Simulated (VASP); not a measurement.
# TaF3: single point with r2SCAN+U

The system is TaF3.

```
Ta F
1.0
     3.90120    0.00000    0.00000
     0.00000    3.90120    0.00000
     0.00000    0.00000    3.90120
Ta F
1 3
Direct
  0.00000 0.00000 0.00000
  0.50000 0.00000 0.00000
  0.00000 0.50000 0.00000
  0.00000 0.00000 0.50000
```

```
Program             : VASP 6.6.1
Task                : single point
Functional          : r2SCAN
Potentials or basis : VASP PAW PBE potentials, release 64 (Ta_pv, F)
Cutoff              : 520 eV
k mesh              : 5 × 5 × 5
Occupations         : gaussian, width 0.05 eV
Spin                : collinear spin, typed start
Starting moments    : [2.0, 0.0, 0.0, 0.0] μB
Hubbard terms       : Ta d U = 3.0 eV
```

```
Pressure                                              : 33.0 GPa
Band gap on the k mesh                                : none (metal or under the smearing width)
Net moment                                            : 2.00 μB per cell
Site moments                                          : Ta +1.59; F +0.02 μB
Valence electrons inside the program's atomic spheres : Ta 9.05; F 6.22
```

Levels at points of the mesh, in eV from the Fermi level:
Spin up:
```
           k point  band 16  band 17  band 18  band 19  band 20  band 21
(0.00, 0.00, 0.00)    -2.06    -2.06    -2.06    -0.25     3.72     3.72
```
Spin down:
```csv
k point,band 11,band 12,band 13,band 14,band 15,band 16,band 17,band 18,band 19,band 20
"(0.00, 0.00, 0.00)",-9.17,-9.17,-9.14,-9.14,-9.14,0.27,1.46,1.46,1.46,4.53
```

Eigenvalues of the final occupation matrices:
| site | spin | trace | eigenvalues |
| --- | --- | --- | --- |
| site 1 d | 1 | 2.09 | 0.19 0.19 0.57 0.57 0.57 |
| site 1 d | 2 | 0.50 | 0.05 0.05 0.05 0.18 0.18 |

Wall time 72 s on 1 thread of Intel(R) Xeon(R) Platinum 8559C (Emerald Rapids) (shared host), peak memory 0.2 GiB.

Caveat: the pressure on the cell as given is tens of GPa; the PAW data sets were made with another functional, which shifts forces and pressure a little. Spin-orbit coupling is left out, which matters for the levels of Ta.
